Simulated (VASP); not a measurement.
Write the native input for VASP 6.6.1 that does the following.

```
Task                   : single point
Functional             : PBEsol
Potentials or basis    : VASP PAW PBE potentials, release 64 (Os, Ir)
Cutoff                 : 520 eV
k mesh                 : 18 × 18 × 10
Occupations            : gaussian, width 0.1 eV
Spin                   : no spin polarisation
Dipole correction      : no
Further INCAR settings : ALGO = Normal; EDIFF = 1e-07; NBANDS = 16
```

The structure of IrOs lies in POSCAR:

```
IrOs
1.0
    2.7256285387      0.0000000000      0.0000000000
   -1.3628142693      2.3604635558      0.0000000000
    0.0000000000      0.0000000000      4.3433265568
Os Ir
1 1
Direct
    0.3333333333      0.6666666667      0.0000000000
    0.6666666667      0.3333333333      0.5000000000
```

The input as run:

INCAR

```
ALGO = Normal ; EDIFF = 1E-7
ENCUT = 520 ; GGA = PS
ISIF = 2 ; ISMEAR = 0
LASPH = T ; LCHARG = T
LELF = T ; LREAL = F
LVHAR = T ; LWAVE = F
NBANDS = 16 ; NELM = 80
PREC = Accurate ; SIGMA = 0.1
```

KPOINTS

```
k-points
0
Gamma
  18 18 10
```

Potentials or basis: VASP PAW PBE potentials, release 64 (Os, Ir).

Launch:

```sh
$ cat potpaw_PBE.64/Os/POTCAR potpaw_PBE.64/Ir/POTCAR > POTCAR
$ mpirun -np 1 vasp_std > vasp.out
```

It gave:

```yaml
Pressure: 0.8 GPa
Band_gap_on_the_k_mesh: zero (an odd number of electrons rules out a gap without spin polarisation)
```

Caveat: the PAW data sets were made with another functional, which shifts forces and pressure a little; spin-orbit coupling is left out, which moves the levels of the heavy elements.

Wall time 2.1 min on 1 thread of Intel(R) Xeon(R) Platinum 8259CL CPU @ 2.50GHz (Skylake/Cascade Lake) (shared host), peak memory 0.22 GiB.
